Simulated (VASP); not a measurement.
# ZrTi (P4/mmm) in VASP: a series of runs, part 6 of 7

VASP 6.6.1.

**86. Equation of state, LDA, 20.94 Å³/atom**

Contents of INCAR:

```
  PREC = Accurate
  ENCUT = 350
  EDIFF = 1E-6
  ISMEAR = 0
  SIGMA = 0.2
  LREAL = False
  LASPH = True
  NELM = 100
  ALGO = Normal
  ISIF = 2
  LWAVE = False
  LCHARG = False
  ADDGRID = False
```

Contents of KPOINTS:

```
Automatic mesh
0
Gamma
  11 11 8
```

Contents of POSCAR:

```
ZrTi
1.0
    3.1427482416      0.0000000000      0.0000000000
    0.0000000000      3.1427482416      0.0000000000
    0.0000000000      0.0000000000      4.2393297329
Zr Ti
1 1
Direct
    0.5000000000      0.5000000000      0.5000000000
    0.0000000000      0.0000000000      0.0000000000
```

Started as:

```
> cat potpaw_LDA.64/Zr_sv/POTCAR potpaw_LDA.64/Ti/POTCAR > POTCAR
> mpirun -np 1 vasp_std > vasp.out
```

Wall time 22 s (1 thread of AMD EPYC 7R13 (Zen 3), shared host); peak memory 0.12 GiB.

These settings aren't checked as converged: the numbers below hold their error.

What came out:

```yaml
Free_energy: -17.5384 eV
Pressure: -10.7 GPa
Band_gap_on_the_k_mesh: none (metal or under the smearing width)
```

**87. Equation of state, LDA, 19.72 Å³/atom**

INCAR: that of step 86 with these lines changed.

```diff
@@ -1,3 +1,3 @@
   PREC = Accurate
-  ENCUT = 350
+  ENCUT = 400
   EDIFF = 1E-6
```

KPOINTS is that of step 86.

Contents of POSCAR:

```
ZrTi
1.0
    3.0804991639      0.0000000000      0.0000000000
    0.0000000000      3.0804991639      0.0000000000
    0.0000000000      0.0000000000      4.1553604341
Zr Ti
1 1
Direct
    0.5000000000      0.5000000000      0.5000000000
    0.0000000000      0.0000000000      0.0000000000
```

Potentials or basis: VASP PAW LDA potentials, release 64 (Zr_sv, Ti).

Started as:

```
> cat potpaw_LDA.64/Zr_sv/POTCAR potpaw_LDA.64/Ti/POTCAR > POTCAR
> mpirun -np 1 vasp_std > vasp.out
```

It took 24 s on 1 thread of AMD EPYC 7R13 (Zen 3), shared host; peak memory 0.12 GiB.

The run converged, but some of its settings lie outside the range that counts as converged, so its numbers aren't taken as properties of the crystal.

Results:

```yaml
Free_energy: -17.6619 eV
Pressure: -5.4 GPa
Band_gap_on_the_k_mesh: none (metal or under the smearing width)
```

**88. Equation of state, LDA, 20.94 Å³/atom**

INCAR is that of step 87.

KPOINTS is that of step 87.

Contents of POSCAR:

```
ZrTi
1.0
    3.1427482416      0.0000000000      0.0000000000
    0.0000000000      3.1427482416      0.0000000000
    0.0000000000      0.0000000000      4.2393297329
Zr Ti
1 1
Direct
    0.5000000000      0.5000000000      0.5000000000
    0.0000000000      0.0000000000      0.0000000000
```

Started as:

```
> cat potpaw_LDA.64/Zr_sv/POTCAR potpaw_LDA.64/Ti/POTCAR > POTCAR
> mpirun -np 1 vasp_std > vasp.out
```

It took 32 s on 1 thread of AMD EPYC 7R13 (Zen 3), shared host; peak memory 0.13 GiB.

These settings aren't checked as converged: the numbers below hold their error.

What came out:

```yaml
Free_energy: -17.5424 eV
Pressure: -10.4 GPa
Band_gap_on_the_k_mesh: none (metal or under the smearing width)
```

**89. Equation of state, LDA, 19.72 Å³/atom**

INCAR: that of step 88 with these lines changed.

```diff
@@ -4,3 +4,3 @@
   ISMEAR = 0
-  SIGMA = 0.2
+  SIGMA = 0.4
   LREAL = False
```

KPOINTS is that of step 88.

Contents of POSCAR:

```
ZrTi
1.0
    3.0804991639      0.0000000000      0.0000000000
    0.0000000000      3.0804991639      0.0000000000
    0.0000000000      0.0000000000      4.1553604341
Zr Ti
1 1
Direct
    0.5000000000      0.5000000000      0.5000000000
    0.0000000000      0.0000000000      0.0000000000
```

Started as:

```
> cat potpaw_LDA.64/Zr_sv/POTCAR potpaw_LDA.64/Ti/POTCAR > POTCAR
> mpirun -np 1 vasp_std > vasp.out
```

Wall time 26 s (1 thread of AMD EPYC 7R13 (Zen 3), shared host); peak memory 0.12 GiB.

The run converged, but some of its settings lie outside the range that counts as converged, so its numbers aren't taken as properties of the crystal.

What came out:

```yaml
Free_energy: -17.7624 eV
Pressure: -4.9 GPa
Band_gap_on_the_k_mesh: none (metal or under the smearing width)
```

**90. Equation of state, LDA, 20.94 Å³/atom**

INCAR is that of step 89.

KPOINTS is that of step 89.

Contents of POSCAR:

```
ZrTi
1.0
    3.1427482416      0.0000000000      0.0000000000
    0.0000000000      3.1427482416      0.0000000000
    0.0000000000      0.0000000000      4.2393297329
Zr Ti
1 1
Direct
    0.5000000000      0.5000000000      0.5000000000
    0.0000000000      0.0000000000      0.0000000000
```

Potentials or basis: VASP PAW LDA potentials, release 64 (Zr_sv, Ti).

Started as:

```
> cat potpaw_LDA.64/Zr_sv/POTCAR potpaw_LDA.64/Ti/POTCAR > POTCAR
> mpirun -np 1 vasp_std > vasp.out
```

Run time: 34 s. Hardware: 1 thread of AMD EPYC 7R13 (Zen 3), shared host; peak memory 0.13 GiB.

These settings aren't checked as converged: the numbers below hold their error.

What came out:

* Free energy: -17.6509 eV
* Pressure: -9.8 GPa
* Band gap on the k mesh: none (metal or under the smearing width)

**91. Equation of state, LDA, 19.72 Å³/atom**

INCAR: that of step 90 with these lines changed.

```diff
@@ -4,3 +4,3 @@
   ISMEAR = 0
-  SIGMA = 0.4
+  SIGMA = 0.1
   LREAL = False
```

KPOINTS is that of step 90.

Contents of POSCAR:

```
ZrTi
1.0
    3.0804991639      0.0000000000      0.0000000000
    0.0000000000      3.0804991639      0.0000000000
    0.0000000000      0.0000000000      4.1553604341
Zr Ti
1 1
Direct
    0.5000000000      0.5000000000      0.5000000000
    0.0000000000      0.0000000000      0.0000000000
```

Started as:

```
> cat potpaw_LDA.64/Zr_sv/POTCAR potpaw_LDA.64/Ti/POTCAR > POTCAR
> mpirun -np 1 vasp_std > vasp.out
```

It took 22 s on 1 thread of AMD EPYC 7R13 (Zen 3), shared host; peak memory 0.12 GiB.

These settings aren't checked as converged: the numbers below hold their error.

What came out:

- Free energy: -17.6378 eV
- Pressure: -5.5 GPa
- Band gap on the k mesh: none (metal or under the smearing width)

**92. Equation of state, LDA, 20.94 Å³/atom**

INCAR is that of step 91.

KPOINTS is that of step 91.

Contents of POSCAR:

```
ZrTi
1.0
    3.1427482416      0.0000000000      0.0000000000
    0.0000000000      3.1427482416      0.0000000000
    0.0000000000      0.0000000000      4.2393297329
Zr Ti
1 1
Direct
    0.5000000000      0.5000000000      0.5000000000
    0.0000000000      0.0000000000      0.0000000000
```

Started as:

```
> cat potpaw_LDA.64/Zr_sv/POTCAR potpaw_LDA.64/Ti/POTCAR > POTCAR
> mpirun -np 1 vasp_std > vasp.out
```

Wall time 31 s (1 thread of AMD EPYC 7R13 (Zen 3), shared host); peak memory 0.13 GiB.

The run converged, but some of its settings lie outside the range that counts as converged, so its numbers aren't taken as properties of the crystal.

Results:

- Free energy: -17.5161 eV
- Pressure: -10.5 GPa
- Band gap on the k mesh: none (metal or under the smearing width)

**93. Equation of state, LDA, 19.72 Å³/atom**

INCAR: that of step 92 with these lines changed.

```diff
@@ -4,3 +4,3 @@
   ISMEAR = 0
-  SIGMA = 0.1
+  SIGMA = 0.05
   LREAL = False
```

KPOINTS is that of step 92.

Contents of POSCAR:

```
ZrTi
1.0
    3.0804991639      0.0000000000      0.0000000000
    0.0000000000      3.0804991639      0.0000000000
    0.0000000000      0.0000000000      4.1553604341
Zr Ti
1 1
Direct
    0.5000000000      0.5000000000      0.5000000000
    0.0000000000      0.0000000000      0.0000000000
```

Potentials or basis: VASP PAW LDA potentials, release 64 (Zr_sv, Ti).

Started as:

```
> cat potpaw_LDA.64/Zr_sv/POTCAR potpaw_LDA.64/Ti/POTCAR > POTCAR
> mpirun -np 1 vasp_std > vasp.out
```

Wall time 25 s (1 thread of AMD EPYC 7R13 (Zen 3), shared host); peak memory 0.12 GiB.

These settings aren't checked as converged: the numbers below hold their error.

What came out:

```yaml
Free_energy: -17.6320 eV
Pressure: -5.5 GPa
Band_gap_on_the_k_mesh: none (metal or under the smearing width)
```

**94. Equation of state, LDA, 20.94 Å³/atom**

INCAR is that of step 93.

KPOINTS is that of step 93.

Contents of POSCAR:

```
ZrTi
1.0
    3.1427482416      0.0000000000      0.0000000000
    0.0000000000      3.1427482416      0.0000000000
    0.0000000000      0.0000000000      4.2393297329
Zr Ti
1 1
Direct
    0.5000000000      0.5000000000      0.5000000000
    0.0000000000      0.0000000000      0.0000000000
```

Started as:

```
> cat potpaw_LDA.64/Zr_sv/POTCAR potpaw_LDA.64/Ti/POTCAR > POTCAR
> mpirun -np 1 vasp_std > vasp.out
```

It took 35 s on 1 thread of AMD EPYC 7R13 (Zen 3), shared host; peak memory 0.13 GiB.

The run converged, but some of its settings lie outside the range that counts as converged, so its numbers aren't taken as properties of the crystal.

Results:

```
Free energy            : -17.5101 eV
Pressure               : -10.6 GPa
Band gap on the k mesh : none (metal or under the smearing width)
```

**95. Equation of state, LDA, 19.72 Å³/atom**

INCAR: that of step 94 with these lines changed.

```diff
@@ -4,3 +4,3 @@
   ISMEAR = 0
-  SIGMA = 0.05
+  SIGMA = 0.02
   LREAL = False
```

KPOINTS is that of step 94.

Contents of POSCAR:

```
ZrTi
1.0
    3.0804991639      0.0000000000      0.0000000000
    0.0000000000      3.0804991639      0.0000000000
    0.0000000000      0.0000000000      4.1553604341
Zr Ti
1 1
Direct
    0.5000000000      0.5000000000      0.5000000000
    0.0000000000      0.0000000000      0.0000000000
```

Started as:

```
> cat potpaw_LDA.64/Zr_sv/POTCAR potpaw_LDA.64/Ti/POTCAR > POTCAR
> mpirun -np 1 vasp_std > vasp.out
```

Run time: 24 s. Hardware: 1 thread of AMD EPYC 7R13 (Zen 3), shared host; peak memory 0.12 GiB.

The run converged, but some of its settings lie outside the range that counts as converged, so its numbers aren't taken as properties of the crystal.

Results:

```
Free energy            : -17.6300 eV
Pressure               : -5.5 GPa
Band gap on the k mesh : none (metal or under the smearing width)
```

**96. Equation of state, LDA, 20.94 Å³/atom**

INCAR is that of step 95.

KPOINTS is that of step 95.

Contents of POSCAR:

```
ZrTi
1.0
    3.1427482416      0.0000000000      0.0000000000
    0.0000000000      3.1427482416      0.0000000000
    0.0000000000      0.0000000000      4.2393297329
Zr Ti
1 1
Direct
    0.5000000000      0.5000000000      0.5000000000
    0.0000000000      0.0000000000      0.0000000000
```

Potentials or basis: VASP PAW LDA potentials, release 64 (Zr_sv, Ti).

Started as:

```
> cat potpaw_LDA.64/Zr_sv/POTCAR potpaw_LDA.64/Ti/POTCAR > POTCAR
> mpirun -np 1 vasp_std > vasp.out
```

It took 33 s on 1 thread of AMD EPYC 7R13 (Zen 3), shared host; peak memory 0.13 GiB.

These settings aren't checked as converged: the numbers below hold their error.

Results:

```
Free energy            : -17.5081 eV
Pressure               : -10.6 GPa
Band gap on the k mesh : none (metal or under the smearing width)
```

**97. Equation of state, LDA, 19.72 Å³/atom**

INCAR: that of step 96 with these lines changed.

```diff
@@ -3,4 +3,4 @@
   EDIFF = 1E-6
-  ISMEAR = 0
-  SIGMA = 0.02
+  ISMEAR = -5
+  SIGMA = 0.2
   LREAL = False
```

KPOINTS is that of step 96.

Contents of POSCAR:

```
ZrTi
1.0
    3.0804991639      0.0000000000      0.0000000000
    0.0000000000      3.0804991639      0.0000000000
    0.0000000000      0.0000000000      4.1553604341
Zr Ti
1 1
Direct
    0.5000000000      0.5000000000      0.5000000000
    0.0000000000      0.0000000000      0.0000000000
```

Started as:

```
> cat potpaw_LDA.64/Zr_sv/POTCAR potpaw_LDA.64/Ti/POTCAR > POTCAR
> mpirun -np 1 vasp_std > vasp.out
```

Run time: 27 s. Hardware: 1 thread of AMD EPYC 7R13 (Zen 3), shared host; peak memory 0.13 GiB.

The run converged, but some of its settings lie outside the range that counts as converged, so its numbers aren't taken as properties of the crystal.

Results:

- Free energy: -17.6299 eV
- Pressure: -5.6 GPa
- Band gap on the k mesh: none (metal or under the smearing width)

Caveat: tetrahedron occupations give inexact forces and stress in metals.

**98. Equation of state, LDA, 20.94 Å³/atom**

INCAR is that of step 97.

KPOINTS is that of step 97.

Contents of POSCAR:

```
ZrTi
1.0
    3.1427482416      0.0000000000      0.0000000000
    0.0000000000      3.1427482416      0.0000000000
    0.0000000000      0.0000000000      4.2393297329
Zr Ti
1 1
Direct
    0.5000000000      0.5000000000      0.5000000000
    0.0000000000      0.0000000000      0.0000000000
```

Started as:

```
> cat potpaw_LDA.64/Zr_sv/POTCAR potpaw_LDA.64/Ti/POTCAR > POTCAR
> mpirun -np 1 vasp_std > vasp.out
```

Run time: 40 s. Hardware: 1 thread of AMD EPYC 7R13 (Zen 3), shared host; peak memory 0.14 GiB.

These settings aren't checked as converged: the numbers below hold their error.

What came out:

```yaml
Free_energy: -17.5077 eV
Pressure: -10.6 GPa
Band_gap_on_the_k_mesh: none (metal or under the smearing width)
```

Caveat: tetrahedron occupations give inexact forces and stress in metals.

**99. Equation of state, LDA, 19.72 Å³/atom**

INCAR: that of step 98 with these lines changed.

```diff
@@ -3,3 +3,3 @@
   EDIFF = 1E-6
-  ISMEAR = -5
+  ISMEAR = 1
   SIGMA = 0.2
```

KPOINTS is that of step 98.

Contents of POSCAR:

```
ZrTi
1.0
    3.0804991639      0.0000000000      0.0000000000
    0.0000000000      3.0804991639      0.0000000000
    0.0000000000      0.0000000000      4.1553604341
Zr Ti
1 1
Direct
    0.5000000000      0.5000000000      0.5000000000
    0.0000000000      0.0000000000      0.0000000000
```

Potentials or basis: VASP PAW LDA potentials, release 64 (Zr_sv, Ti).

Started as:

```
> cat potpaw_LDA.64/Zr_sv/POTCAR potpaw_LDA.64/Ti/POTCAR > POTCAR
> mpirun -np 1 vasp_std > vasp.out
```

Run time: 24 s. Hardware: 1 thread of AMD EPYC 7R13 (Zen 3), shared host; peak memory 0.12 GiB.

The run converged, but some of its settings lie outside the range that counts as converged, so its numbers aren't taken as properties of the crystal.

What came out:

| Quantity | Value |
| --- | --- |
| Free energy | -17.6285 eV |
| Pressure | -5.6 GPa |
| Band gap on the k mesh | none (metal or under the smearing width) |

**100. Equation of state, LDA, 20.94 Å³/atom**

INCAR is that of step 99.

KPOINTS is that of step 99.

Contents of POSCAR:

```
ZrTi
1.0
    3.1427482416      0.0000000000      0.0000000000
    0.0000000000      3.1427482416      0.0000000000
    0.0000000000      0.0000000000      4.2393297329
Zr Ti
1 1
Direct
    0.5000000000      0.5000000000      0.5000000000
    0.0000000000      0.0000000000      0.0000000000
```

Started as:

```
> cat potpaw_LDA.64/Zr_sv/POTCAR potpaw_LDA.64/Ti/POTCAR > POTCAR
> mpirun -np 1 vasp_std > vasp.out
```

It took 29 s on 1 thread of AMD EPYC 7R13 (Zen 3), shared host; peak memory 0.13 GiB.

These settings aren't checked as converged: the numbers below hold their error.

What came out:

| Quantity | Value |
| --- | --- |
| Free energy | -17.5060 eV |
| Pressure | -10.6 GPa |
| Band gap on the k mesh | none (metal or under the smearing width) |

**101. Equation of state, LDA, 19.72 Å³/atom**

INCAR: that of step 100 with these lines changed.

```diff
@@ -3,3 +3,3 @@
   EDIFF = 1E-6
-  ISMEAR = 1
+  ISMEAR = -1
   SIGMA = 0.2
```

KPOINTS is that of step 100.

Contents of POSCAR:

```
ZrTi
1.0
    3.0804991639      0.0000000000      0.0000000000
    0.0000000000      3.0804991639      0.0000000000
    0.0000000000      0.0000000000      4.1553604341
Zr Ti
1 1
Direct
    0.5000000000      0.5000000000      0.5000000000
    0.0000000000      0.0000000000      0.0000000000
```

Started as:

```
> cat potpaw_LDA.64/Zr_sv/POTCAR potpaw_LDA.64/Ti/POTCAR > POTCAR
> mpirun -np 1 vasp_std > vasp.out
```

It took 23 s on 1 thread of AMD EPYC 7R13 (Zen 3), shared host; peak memory 0.12 GiB.

These settings aren't checked as converged: the numbers below hold their error.

What came out:

* Free energy: -17.8455 eV
* Pressure: -4.5 GPa
* Band gap on the k mesh: none (metal or under the smearing width)

**102. Equation of state, LDA, 20.94 Å³/atom**

INCAR is that of step 101.

KPOINTS is that of step 101.

Contents of POSCAR:

```
ZrTi
1.0
    3.1427482416      0.0000000000      0.0000000000
    0.0000000000      3.1427482416      0.0000000000
    0.0000000000      0.0000000000      4.2393297329
Zr Ti
1 1
Direct
    0.5000000000      0.5000000000      0.5000000000
    0.0000000000      0.0000000000      0.0000000000
```

Potentials or basis: VASP PAW LDA potentials, release 64 (Zr_sv, Ti).

Started as:

```
> cat potpaw_LDA.64/Zr_sv/POTCAR potpaw_LDA.64/Ti/POTCAR > POTCAR
> mpirun -np 1 vasp_std > vasp.out
```

Run time: 31 s. Hardware: 1 thread of AMD EPYC 7R13 (Zen 3), shared host; peak memory 0.13 GiB.

These settings aren't checked as converged: the numbers below hold their error.

What came out:

```yaml
Free_energy: -17.7402 eV
Pressure: -9.4 GPa
Band_gap_on_the_k_mesh: none (metal or under the smearing width)
```

**103. Equation of state, LDA, 19.72 Å³/atom**

INCAR: that of step 102 with these lines changed.

```diff
@@ -3,3 +3,3 @@
   EDIFF = 1E-6
-  ISMEAR = -1
+  ISMEAR = 0
   SIGMA = 0.2
```

Contents of KPOINTS:

```
Automatic mesh
0
Gamma
  12 12 9
```

Contents of POSCAR:

```
ZrTi
1.0
    3.0804991639      0.0000000000      0.0000000000
    0.0000000000      3.0804991639      0.0000000000
    0.0000000000      0.0000000000      4.1553604341
Zr Ti
1 1
Direct
    0.5000000000      0.5000000000      0.5000000000
    0.0000000000      0.0000000000      0.0000000000
```

Started as:

```
> cat potpaw_LDA.64/Zr_sv/POTCAR potpaw_LDA.64/Ti/POTCAR > POTCAR
> mpirun -np 1 vasp_std > vasp.out
```

It took 33 s on 1 thread of AMD EPYC 7R13 (Zen 3), shared host; peak memory 0.14 GiB.

These settings aren't checked as converged: the numbers below hold their error.

What came out:

```yaml
Free_energy: -17.6616 eV
Pressure: -5.4 GPa
Band_gap_on_the_k_mesh: none (metal or under the smearing width)
```

**104. Equation of state, LDA, 20.94 Å³/atom**

INCAR is that of step 103.

KPOINTS is that of step 103.

Contents of POSCAR:

```
ZrTi
1.0
    3.1427482416      0.0000000000      0.0000000000
    0.0000000000      3.1427482416      0.0000000000
    0.0000000000      0.0000000000      4.2393297329
Zr Ti
1 1
Direct
    0.5000000000      0.5000000000      0.5000000000
    0.0000000000      0.0000000000      0.0000000000
```

Started as:

```
> cat potpaw_LDA.64/Zr_sv/POTCAR potpaw_LDA.64/Ti/POTCAR > POTCAR
> mpirun -np 1 vasp_std > vasp.out
```

Run time: 42 s. Hardware: 1 thread of AMD EPYC 7R13 (Zen 3), shared host; peak memory 0.15 GiB.

The run converged, but some of its settings lie outside the range that counts as converged, so its numbers aren't taken as properties of the crystal.

What came out:

- Free energy: -17.5419 eV
- Pressure: -10.4 GPa
- Band gap on the k mesh: none (metal or under the smearing width)

**105. Equation of state, LDA, 19.72 Å³/atom**

INCAR: that of step 104 with these lines changed.

```diff
@@ -1,3 +1,3 @@
   PREC = Accurate
-  ENCUT = 400
+  ENCUT = 500
   EDIFF = 1E-6
```

Contents of KPOINTS:

```
Automatic mesh
0
Gamma
  11 11 8
```

Contents of POSCAR:

```
ZrTi
1.0
    3.0804991639      0.0000000000      0.0000000000
    0.0000000000      3.0804991639      0.0000000000
    0.0000000000      0.0000000000      4.1553604341
Zr Ti
1 1
Direct
    0.5000000000      0.5000000000      0.5000000000
    0.0000000000      0.0000000000      0.0000000000
```

Potentials or basis: VASP PAW LDA potentials, release 64 (Zr_sv, Ti).

Started as:

```
> cat potpaw_LDA.64/Zr_sv/POTCAR potpaw_LDA.64/Ti/POTCAR > POTCAR
> mpirun -np 1 vasp_std > vasp.out
```

Wall time 39 s (1 thread of AMD EPYC 7R13 (Zen 3), shared host); peak memory 0.15 GiB.

The run converged, but some of its settings lie outside the range that counts as converged, so its numbers aren't taken as properties of the crystal.

Results:

```
Free energy            : -17.6630 eV
Pressure               : -5.3 GPa
Band gap on the k mesh : none (metal or under the smearing width)
```

[end of part 6 of 7]
